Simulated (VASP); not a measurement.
# BP: gap on the k-mesh against volume scale, fitted and tested on a withheld row

System: BP, 1 B and 1 P in the cell, space group F-43m. From the study “BP: structure and properties in VASP”.

Method: r2SCAN; plane waves and PAW (B, P) (VASP 6.6.1). Settings shared by all rows: PAW datasets (B, P), PAW release PBE 64, 7×7×7 k-mesh, ENCUT 420 eV, ISMEAR 0, SIGMA 0.05 eV. Semilocal functionals usually underestimate gaps. No search among competing phases was made, and a listed structure need not be the one stable at ambient conditions. All values are for a static lattice at zero temperature.

Results; the value marked ? is withheld:

| volume scale | gap on the k-mesh (eV) |
| --- | --- |
| 0.94 | ? |
| 0.96 | 1.3784 |
| 0.98 | 1.4105 |
| 1 | 1.4413 |
| 1.02 | 1.4707 |
| 1.04 | 1.4990 |
| 1.06 | 1.5261 |

Choose a law, fit it, and give the withheld gap on the k-mesh (volume scale = 0.94).

**Law.** While the same band edges bound the gap, it moves smoothly with the deformation; a parabola in u = ln(V/1) holds the slope and its change. In symbols, E_g = c0 + c1 u + c2 u², with gap on the k-mesh in eV.

**Fit.** Least squares on 6 rows gives c0 = 1.44126, c1 = 1.50524 and c2 = -0.846872.

| volume scale | u | computed | fit | computed − fit |
| --- | --- | --- | --- | --- |
| 0.96 | -0.040822 | 1.3784 | 1.37840 | 0.00000 |
| 0.98 | -0.020203 | 1.4105 | 1.41050 | 0.00000 |
| 1 | 0 | 1.4413 | 1.44126 | 0.00004 |
| 1.02 | 0.019803 | 1.4707 | 1.47074 | -0.00004 |
| 1.04 | 0.039221 | 1.4990 | 1.49899 | 0.00001 |
| 1.06 | 0.058269 | 1.5261 | 1.52609 | 0.00001 |

The slope at u = 0 is 1.51 eV per unit of ln V, the volume deformation potential of the gap.

**Prediction.** At volume scale = 0.94, u = -0.061875, so the law predicts 1.34488 eV. The computed value is 1.3451 eV, 0.00022 above the prediction (under 0.1 % of it). The row lies beyond the fitted rows, so this is an extrapolation. The miss is 9.9 times the rms residual of the fit, 0.00002.

Wall times in the study that this comes from, which may hold more runs than are used here (VASP, SCF, r2SCAN, BP, 2 atoms, k-mesh 7×7×7, cutoff 420 eV): 4 runs, 5.6 to 6 s each, on 2 MPI ranks of Intel Xeon Platinum 8375C at 2.90GHz (Ice Lake), shared host.

[Hosts, paths, dates, database ids (printed as entryN), source tags and the programs' standing remarks are cut or masked in the printed files.]

[A measured line is paired with the nearest computed mode of its activity, which favours agreement.]

[In band tables of VASP the shares of atoms and orbitals are scaled to a sum of 1 inside the atoms' spheres.]
